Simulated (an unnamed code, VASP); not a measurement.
# Ge (Germanium) in two plane-wave programs, part 2 of 5

Aim: how closely do two programs agree when they are given the same cell, functional and k mesh? Of the first pair: The structure shown is the start of the unnamed-code relaxation below; VASP solves that cell, so the two are compared at the walk's first step.

VASP 6.6.1 and the unnamed code.

So far: Set-up; the unnamed code: relaxation, PBEsol.

### 3. VASP: single point, PBEsol, start cell, pair 1

Level of this step: PBEsol; plane waves and PAW (Ge_d) (VASP).

The same cell, functional, mesh and smearing now go to VASP, with its own data sets.

Lines of VASP's logs that name or quote its potential files are left out.

File INCAR:

```
SYSTEM = Ge
PREC = Accurate
ENCUT = 410
EDIFF = 1E-06
NELM = 120
ISMEAR = 0
SIGMA = 0.015
LREAL = .FALSE.
ALGO = Normal
GGA = PS
NBANDS = 20
LORBIT = 11
LWAVE = .FALSE.
LCHARG = .FALSE.
ISIF = 2
ISYM = 2
LASPH = .TRUE.
GGA_COMPAT = .FALSE.
KPAR = 2
```

File POSCAR:

```
Ge
1.0
   -0.0432330000      2.7958730000      2.8588000000
    2.7958730000     -0.0432330000      2.8588000000
    2.7526390000      2.7526390000      0.0000000000
Ge
2
Direct
    0.4986265216      0.4986265216      0.5013271597
    0.7513733035      0.7513733035      0.7486723795
```

File KPOINTS:

```
Points of the shifted mesh
1728
Reciprocal
 0.0416666667  0.0416666667  0.0416666667 1
 0.0416666667  0.0416666667  0.1250000000 1
 0.0416666667  0.0416666667  0.2083333333 1
 0.0416666667  0.0416666667  0.2916666667 1
 0.0416666667  0.0416666667  0.3750000000 1
 0.0416666667  0.0416666667  0.4583333333 1
 0.0416666667  0.0416666667  0.5416666667 1
 0.0416666667  0.0416666667  0.6250000000 1
 0.0416666667  0.0416666667  0.7083333333 1
 0.0416666667  0.0416666667  0.7916666667 1
 0.0416666667  0.0416666667  0.8750000000 1
 0.0416666667  0.0416666667  0.9583333333 1
 0.0416666667  0.1250000000  0.0416666667 1
 0.0416666667  0.1250000000  0.1250000000 1
 0.0416666667  0.1250000000  0.2083333333 1
 0.0416666667  0.1250000000  0.2916666667 1
 0.0416666667  0.1250000000  0.3750000000 1
 0.0416666667  0.1250000000  0.4583333333 1
 0.0416666667  0.1250000000  0.5416666667 1
 0.0416666667  0.1250000000  0.6250000000 1
 0.0416666667  0.1250000000  0.7083333333 1
 0.0416666667  0.1250000000  0.7916666667 1
 0.0416666667  0.1250000000  0.8750000000 1
 0.0416666667  0.1250000000  0.9583333333 1
 0.0416666667  0.2083333333  0.0416666667 1
 0.0416666667  0.2083333333  0.1250000000 1
 0.0416666667  0.2083333333  0.2083333333 1
 0.0416666667  0.2083333333  0.2916666667 1
 0.0416666667  0.2083333333  0.3750000000 1
 0.0416666667  0.2083333333  0.4583333333 1
 0.0416666667  0.2083333333  0.5416666667 1
 0.0416666667  0.2083333333  0.6250000000 1
 0.0416666667  0.2083333333  0.7083333333 1
 0.0416666667  0.2083333333  0.7916666667 1
 0.0416666667  0.2083333333  0.8750000000 1
 0.0416666667  0.2083333333  0.9583333333 1
 0.0416666667  0.2916666667  0.0416666667 1
 0.0416666667  0.2916666667  0.1250000000 1
 0.0416666667  0.2916666667  0.2083333333 1
 0.0416666667  0.2916666667  0.2916666667 1
 0.0416666667  0.2916666667  0.3750000000 1
 0.0416666667  0.2916666667  0.4583333333 1
 0.0416666667  0.2916666667  0.5416666667 1
 0.0416666667  0.2916666667  0.6250000000 1
 0.0416666667  0.2916666667  0.7083333333 1
 0.0416666667  0.2916666667  0.7916666667 1
 0.0416666667  0.2916666667  0.8750000000 1
 0.0416666667  0.2916666667  0.9583333333 1
 0.0416666667  0.3750000000  0.0416666667 1
 0.0416666667  0.3750000000  0.1250000000 1
 0.0416666667  0.3750000000  0.2083333333 1
 0.0416666667  0.3750000000  0.2916666667 1
 0.0416666667  0.3750000000  0.3750000000 1
 0.0416666667  0.3750000000  0.4583333333 1
 0.0416666667  0.3750000000  0.5416666667 1
 0.0416666667  0.3750000000  0.6250000000 1
 0.0416666667  0.3750000000  0.7083333333 1
 0.0416666667  0.3750000000  0.7916666667 1
 0.0416666667  0.3750000000  0.8750000000 1
 0.0416666667  0.3750000000  0.9583333333 1
 0.0416666667  0.4583333333  0.0416666667 1
 0.0416666667  0.4583333333  0.1250000000 1
 0.0416666667  0.4583333333  0.2083333333 1
 0.0416666667  0.4583333333  0.2916666667 1
 0.0416666667  0.4583333333  0.3750000000 1
 0.0416666667  0.4583333333  0.4583333333 1
 0.0416666667  0.4583333333  0.5416666667 1
 0.0416666667  0.4583333333  0.6250000000 1
 0.0416666667  0.4583333333  0.7083333333 1
 0.0416666667  0.4583333333  0.7916666667 1
 0.0416666667  0.4583333333  0.8750000000 1
 0.0416666667  0.4583333333  0.9583333333 1
 0.0416666667  0.5416666667  0.0416666667 1
 0.0416666667  0.5416666667  0.1250000000 1
 0.0416666667  0.5416666667  0.2083333333 1
 0.0416666667  0.5416666667  0.2916666667 1
 0.0416666667  0.5416666667  0.3750000000 1
 0.0416666667  0.5416666667  0.4583333333 1
 0.0416666667  0.5416666667  0.5416666667 1
 0.0416666667  0.5416666667  0.6250000000 1
 0.0416666667  0.5416666667  0.7083333333 1
 0.0416666667  0.5416666667  0.7916666667 1
 0.0416666667  0.5416666667  0.8750000000 1
 0.0416666667  0.5416666667  0.9583333333 1
 0.0416666667  0.6250000000  0.0416666667 1
 0.0416666667  0.6250000000  0.1250000000 1
 0.0416666667  0.6250000000  0.2083333333 1
 0.0416666667  0.6250000000  0.2916666667 1
 0.0416666667  0.6250000000  0.3750000000 1
 0.0416666667  0.6250000000  0.4583333333 1
 0.0416666667  0.6250000000  0.5416666667 1
 0.0416666667  0.6250000000  0.6250000000 1
 0.0416666667  0.6250000000  0.7083333333 1
 0.0416666667  0.6250000000  0.7916666667 1
 0.0416666667  0.6250000000  0.8750000000 1
 0.0416666667  0.6250000000  0.9583333333 1
 0.0416666667  0.7083333333  0.0416666667 1
 0.0416666667  0.7083333333  0.1250000000 1
 0.0416666667  0.7083333333  0.2083333333 1
 0.0416666667  0.7083333333  0.2916666667 1
 0.0416666667  0.7083333333  0.3750000000 1
 0.0416666667  0.7083333333  0.4583333333 1
 0.0416666667  0.7083333333  0.5416666667 1
 0.0416666667  0.7083333333  0.6250000000 1
 0.0416666667  0.7083333333  0.7083333333 1
 0.0416666667  0.7083333333  0.7916666667 1
 0.0416666667  0.7083333333  0.8750000000 1
 0.0416666667  0.7083333333  0.9583333333 1
 0.0416666667  0.7916666667  0.0416666667 1
 0.0416666667  0.7916666667  0.1250000000 1
 0.0416666667  0.7916666667  0.2083333333 1
 0.0416666667  0.7916666667  0.2916666667 1
[... 1390 lines left out ...]
 0.8750000000  0.4583333333  0.1250000000 1
 0.8750000000  0.4583333333  0.2083333333 1
 0.8750000000  0.4583333333  0.2916666667 1
 0.8750000000  0.4583333333  0.3750000000 1
 0.8750000000  0.4583333333  0.4583333333 1
 0.8750000000  0.4583333333  0.5416666667 1
 0.8750000000  0.4583333333  0.6250000000 1
 0.8750000000  0.4583333333  0.7083333333 1
 0.8750000000  0.4583333333  0.7916666667 1
 0.8750000000  0.4583333333  0.8750000000 1
 0.8750000000  0.4583333333  0.9583333333 1
 0.8750000000  0.5416666667  0.0416666667 1
 0.8750000000  0.5416666667  0.1250000000 1
 0.8750000000  0.5416666667  0.2083333333 1
 0.8750000000  0.5416666667  0.2916666667 1
 0.8750000000  0.5416666667  0.3750000000 1
 0.8750000000  0.5416666667  0.4583333333 1
 0.8750000000  0.5416666667  0.5416666667 1
 0.8750000000  0.5416666667  0.6250000000 1
 0.8750000000  0.5416666667  0.7083333333 1
 0.8750000000  0.5416666667  0.7916666667 1
 0.8750000000  0.5416666667  0.8750000000 1
 0.8750000000  0.5416666667  0.9583333333 1
 0.8750000000  0.6250000000  0.0416666667 1
 0.8750000000  0.6250000000  0.1250000000 1
 0.8750000000  0.6250000000  0.2083333333 1
 0.8750000000  0.6250000000  0.2916666667 1
 0.8750000000  0.6250000000  0.3750000000 1
 0.8750000000  0.6250000000  0.4583333333 1
 0.8750000000  0.6250000000  0.5416666667 1
 0.8750000000  0.6250000000  0.6250000000 1
 0.8750000000  0.6250000000  0.7083333333 1
 0.8750000000  0.6250000000  0.7916666667 1
 0.8750000000  0.6250000000  0.8750000000 1
 0.8750000000  0.6250000000  0.9583333333 1
 0.8750000000  0.7083333333  0.0416666667 1
 0.8750000000  0.7083333333  0.1250000000 1
 0.8750000000  0.7083333333  0.2083333333 1
 0.8750000000  0.7083333333  0.2916666667 1
 0.8750000000  0.7083333333  0.3750000000 1
 0.8750000000  0.7083333333  0.4583333333 1
 0.8750000000  0.7083333333  0.5416666667 1
 0.8750000000  0.7083333333  0.6250000000 1
 0.8750000000  0.7083333333  0.7083333333 1
 0.8750000000  0.7083333333  0.7916666667 1
 0.8750000000  0.7083333333  0.8750000000 1
 0.8750000000  0.7083333333  0.9583333333 1
 0.8750000000  0.7916666667  0.0416666667 1
 0.8750000000  0.7916666667  0.1250000000 1
 0.8750000000  0.7916666667  0.2083333333 1
 0.8750000000  0.7916666667  0.2916666667 1
 0.8750000000  0.7916666667  0.3750000000 1
 0.8750000000  0.7916666667  0.4583333333 1
 0.8750000000  0.7916666667  0.5416666667 1
 0.8750000000  0.7916666667  0.6250000000 1
 0.8750000000  0.7916666667  0.7083333333 1
 0.8750000000  0.7916666667  0.7916666667 1
 0.8750000000  0.7916666667  0.8750000000 1
 0.8750000000  0.7916666667  0.9583333333 1
 0.8750000000  0.8750000000  0.0416666667 1
 0.8750000000  0.8750000000  0.1250000000 1
 0.8750000000  0.8750000000  0.2083333333 1
 0.8750000000  0.8750000000  0.2916666667 1
 0.8750000000  0.8750000000  0.3750000000 1
 0.8750000000  0.8750000000  0.4583333333 1
 0.8750000000  0.8750000000  0.5416666667 1
 0.8750000000  0.8750000000  0.6250000000 1
 0.8750000000  0.8750000000  0.7083333333 1
 0.8750000000  0.8750000000  0.7916666667 1
 0.8750000000  0.8750000000  0.8750000000 1
 0.8750000000  0.8750000000  0.9583333333 1
 0.8750000000  0.9583333333  0.0416666667 1
 0.8750000000  0.9583333333  0.1250000000 1
 0.8750000000  0.9583333333  0.2083333333 1
 0.8750000000  0.9583333333  0.2916666667 1
 0.8750000000  0.9583333333  0.3750000000 1
 0.8750000000  0.9583333333  0.4583333333 1
 0.8750000000  0.9583333333  0.5416666667 1
 0.8750000000  0.9583333333  0.6250000000 1
 0.8750000000  0.9583333333  0.7083333333 1
 0.8750000000  0.9583333333  0.7916666667 1
 0.8750000000  0.9583333333  0.8750000000 1
 0.8750000000  0.9583333333  0.9583333333 1
 0.9583333333  0.0416666667  0.0416666667 1
 0.9583333333  0.0416666667  0.1250000000 1
 0.9583333333  0.0416666667  0.2083333333 1
 0.9583333333  0.0416666667  0.2916666667 1
 0.9583333333  0.0416666667  0.3750000000 1
 0.9583333333  0.0416666667  0.4583333333 1
 0.9583333333  0.0416666667  0.5416666667 1
 0.9583333333  0.0416666667  0.6250000000 1
 0.9583333333  0.0416666667  0.7083333333 1
 0.9583333333  0.0416666667  0.7916666667 1
 0.9583333333  0.0416666667  0.8750000000 1
 0.9583333333  0.0416666667  0.9583333333 1
 0.9583333333  0.1250000000  0.0416666667 1
 0.9583333333  0.1250000000  0.1250000000 1
 0.9583333333  0.1250000000  0.2083333333 1
 0.9583333333  0.1250000000  0.2916666667 1
 0.9583333333  0.1250000000  0.3750000000 1
 0.9583333333  0.1250000000  0.4583333333 1
 0.9583333333  0.1250000000  0.5416666667 1
 0.9583333333  0.1250000000  0.6250000000 1
 0.9583333333  0.1250000000  0.7083333333 1
 0.9583333333  0.1250000000  0.7916666667 1
 0.9583333333  0.1250000000  0.8750000000 1
 0.9583333333  0.1250000000  0.9583333333 1
 0.9583333333  0.2083333333  0.0416666667 1
 0.9583333333  0.2083333333  0.1250000000 1
 0.9583333333  0.2083333333  0.2083333333 1
 0.9583333333  0.2083333333  0.2916666667 1
 0.9583333333  0.2083333333  0.3750000000 1
 0.9583333333  0.2083333333  0.4583333333 1
 0.9583333333  0.2083333333  0.5416666667 1
 0.9583333333  0.2083333333  0.6250000000 1
 0.9583333333  0.2083333333  0.7083333333 1
 0.9583333333  0.2083333333  0.7916666667 1
 0.9583333333  0.2083333333  0.8750000000 1
 0.9583333333  0.2083333333  0.9583333333 1
 0.9583333333  0.2916666667  0.0416666667 1
 0.9583333333  0.2916666667  0.1250000000 1
 0.9583333333  0.2916666667  0.2083333333 1
 0.9583333333  0.2916666667  0.2916666667 1
 0.9583333333  0.2916666667  0.3750000000 1
 0.9583333333  0.2916666667  0.4583333333 1
 0.9583333333  0.2916666667  0.5416666667 1
 0.9583333333  0.2916666667  0.6250000000 1
 0.9583333333  0.2916666667  0.7083333333 1
 0.9583333333  0.2916666667  0.7916666667 1
 0.9583333333  0.2916666667  0.8750000000 1
 0.9583333333  0.2916666667  0.9583333333 1
 0.9583333333  0.3750000000  0.0416666667 1
 0.9583333333  0.3750000000  0.1250000000 1
 0.9583333333  0.3750000000  0.2083333333 1
 0.9583333333  0.3750000000  0.2916666667 1
 0.9583333333  0.3750000000  0.3750000000 1
 0.9583333333  0.3750000000  0.4583333333 1
 0.9583333333  0.3750000000  0.5416666667 1
 0.9583333333  0.3750000000  0.6250000000 1
 0.9583333333  0.3750000000  0.7083333333 1
 0.9583333333  0.3750000000  0.7916666667 1
 0.9583333333  0.3750000000  0.8750000000 1
 0.9583333333  0.3750000000  0.9583333333 1
 0.9583333333  0.4583333333  0.0416666667 1
 0.9583333333  0.4583333333  0.1250000000 1
 0.9583333333  0.4583333333  0.2083333333 1
 0.9583333333  0.4583333333  0.2916666667 1
 0.9583333333  0.4583333333  0.3750000000 1
 0.9583333333  0.4583333333  0.4583333333 1
 0.9583333333  0.4583333333  0.5416666667 1
 0.9583333333  0.4583333333  0.6250000000 1
 0.9583333333  0.4583333333  0.7083333333 1
 0.9583333333  0.4583333333  0.7916666667 1
 0.9583333333  0.4583333333  0.8750000000 1
 0.9583333333  0.4583333333  0.9583333333 1
 0.9583333333  0.5416666667  0.0416666667 1
 0.9583333333  0.5416666667  0.1250000000 1
 0.9583333333  0.5416666667  0.2083333333 1
 0.9583333333  0.5416666667  0.2916666667 1
 0.9583333333  0.5416666667  0.3750000000 1
 0.9583333333  0.5416666667  0.4583333333 1
 0.9583333333  0.5416666667  0.5416666667 1
 0.9583333333  0.5416666667  0.6250000000 1
 0.9583333333  0.5416666667  0.7083333333 1
 0.9583333333  0.5416666667  0.7916666667 1
 0.9583333333  0.5416666667  0.8750000000 1
 0.9583333333  0.5416666667  0.9583333333 1
 0.9583333333  0.6250000000  0.0416666667 1
 0.9583333333  0.6250000000  0.1250000000 1
 0.9583333333  0.6250000000  0.2083333333 1
 0.9583333333  0.6250000000  0.2916666667 1
 0.9583333333  0.6250000000  0.3750000000 1
 0.9583333333  0.6250000000  0.4583333333 1
 0.9583333333  0.6250000000  0.5416666667 1
 0.9583333333  0.6250000000  0.6250000000 1
 0.9583333333  0.6250000000  0.7083333333 1
 0.9583333333  0.6250000000  0.7916666667 1
 0.9583333333  0.6250000000  0.8750000000 1
 0.9583333333  0.6250000000  0.9583333333 1
 0.9583333333  0.7083333333  0.0416666667 1
 0.9583333333  0.7083333333  0.1250000000 1
 0.9583333333  0.7083333333  0.2083333333 1
 0.9583333333  0.7083333333  0.2916666667 1
 0.9583333333  0.7083333333  0.3750000000 1
 0.9583333333  0.7083333333  0.4583333333 1
 0.9583333333  0.7083333333  0.5416666667 1
 0.9583333333  0.7083333333  0.6250000000 1
 0.9583333333  0.7083333333  0.7083333333 1
 0.9583333333  0.7083333333  0.7916666667 1
 0.9583333333  0.7083333333  0.8750000000 1
 0.9583333333  0.7083333333  0.9583333333 1
 0.9583333333  0.7916666667  0.0416666667 1
 0.9583333333  0.7916666667  0.1250000000 1
 0.9583333333  0.7916666667  0.2083333333 1
 0.9583333333  0.7916666667  0.2916666667 1
 0.9583333333  0.7916666667  0.3750000000 1
 0.9583333333  0.7916666667  0.4583333333 1
 0.9583333333  0.7916666667  0.5416666667 1
 0.9583333333  0.7916666667  0.6250000000 1
 0.9583333333  0.7916666667  0.7083333333 1
 0.9583333333  0.7916666667  0.7916666667 1
 0.9583333333  0.7916666667  0.8750000000 1
 0.9583333333  0.7916666667  0.9583333333 1
 0.9583333333  0.8750000000  0.0416666667 1
 0.9583333333  0.8750000000  0.1250000000 1
 0.9583333333  0.8750000000  0.2083333333 1
 0.9583333333  0.8750000000  0.2916666667 1
 0.9583333333  0.8750000000  0.3750000000 1
 0.9583333333  0.8750000000  0.4583333333 1
 0.9583333333  0.8750000000  0.5416666667 1
 0.9583333333  0.8750000000  0.6250000000 1
 0.9583333333  0.8750000000  0.7083333333 1
 0.9583333333  0.8750000000  0.7916666667 1
 0.9583333333  0.8750000000  0.8750000000 1
 0.9583333333  0.8750000000  0.9583333333 1
 0.9583333333  0.9583333333  0.0416666667 1
 0.9583333333  0.9583333333  0.1250000000 1
 0.9583333333  0.9583333333  0.2083333333 1
 0.9583333333  0.9583333333  0.2916666667 1
 0.9583333333  0.9583333333  0.3750000000 1
 0.9583333333  0.9583333333  0.4583333333 1
 0.9583333333  0.9583333333  0.5416666667 1
 0.9583333333  0.9583333333  0.6250000000 1
 0.9583333333  0.9583333333  0.7083333333 1
 0.9583333333  0.9583333333  0.7916666667 1
 0.9583333333  0.9583333333  0.8750000000 1
 0.9583333333  0.9583333333  0.9583333333 1
```

PAW data sets: Ge_d (PBE family, release 64).

Command:

```console
$ mpirun -np 2 vasp_std
```

The log of the run:

```text
[banner, memory and clock lines left out]
running    2 mpi-ranks, on    1 nodes
 distrk:  each k-point on    1 cores,    2 groups
 distr:  one band on    1 cores,    1 groups

 POSCAR found type information on POSCAR Ge
 POSCAR found :  1 types and       2 ions
|                                                                             |
|               ----> ADVICE to this user running VASP <----                  |
|                                                                             |
|     You enforced a specific xc type in the INCAR file but a different       |
|     [... a line on the potential file left out ...]
|     I HOPE YOU KNOW WHAT YOU ARE DOING!                                     |
|                                                                             |

 LDA part: xc-table for (Slater+PW92), standard interpolation
 POSCAR, INCAR and KPOINTS ok, starting setup
 FFT: planning ... GRIDC
 FFT: planning ... GRID_SOFT
 FFT: planning ... GRID
 WAVECAR not read
 entering main loop
       N       E                     dE             d eps       ncg     rms          rms(c)
DAV:   1     0.170344073583E+03    0.17034E+03   -0.13248E+04 74708   0.340E+03
DAV:   2     0.134243962367E+02   -0.15692E+03   -0.15290E+03 69348   0.536E+02
DAV:   3    -0.932014947377E+01   -0.22745E+02   -0.22602E+02 78188   0.137E+02
DAV:   4    -0.100037528240E+02   -0.68360E+00   -0.68321E+00 77744   0.283E+01
DAV:   5    -0.100146864812E+02   -0.10934E-01   -0.10933E-01 78036   0.384E+00    0.331E+00
DAV:   6    -0.990702649385E+01    0.10766E+00   -0.37460E-02 88380   0.235E+00    0.189E+00
DAV:   7    -0.985623353065E+01    0.50793E-01   -0.66037E-02 72076   0.254E+00    0.158E-01
DAV:   8    -0.985723185220E+01   -0.99832E-03   -0.70105E-03 79388   0.116E+00    0.534E-02
DAV:   9    -0.985734520872E+01   -0.11336E-03   -0.22642E-04 78368   0.202E-01    0.124E-02
DAV:  10    -0.985735833176E+01   -0.13123E-04   -0.19236E-05 90372   0.386E-02    0.542E-03
DAV:  11    -0.985735953713E+01   -0.12054E-05   -0.31383E-06 67608   0.199E-02    0.127E-03
DAV:  12    -0.985735939469E+01    0.14244E-06   -0.62836E-07 44128   0.155E-02
   1 F= -.98573594E+01 E0= -.98573594E+01  d E =-.332089E-08
```

[end of part 2 of 5]

[Lines on the potential files, build, host, timing and source positions are cut from VASP's logs without a mark.]

[Logs are printed without paths, hosts, clocks, repeated set-up lines and the standing remarks that a program may print on its own settings, such as how far it seeks lower states.]

[Hosts, paths, dates, database ids (printed as entryN), source tags and the programs' standing remarks are cut or masked in the printed files.]

[VASP runs that did not converge can be left out without a line of their own.]
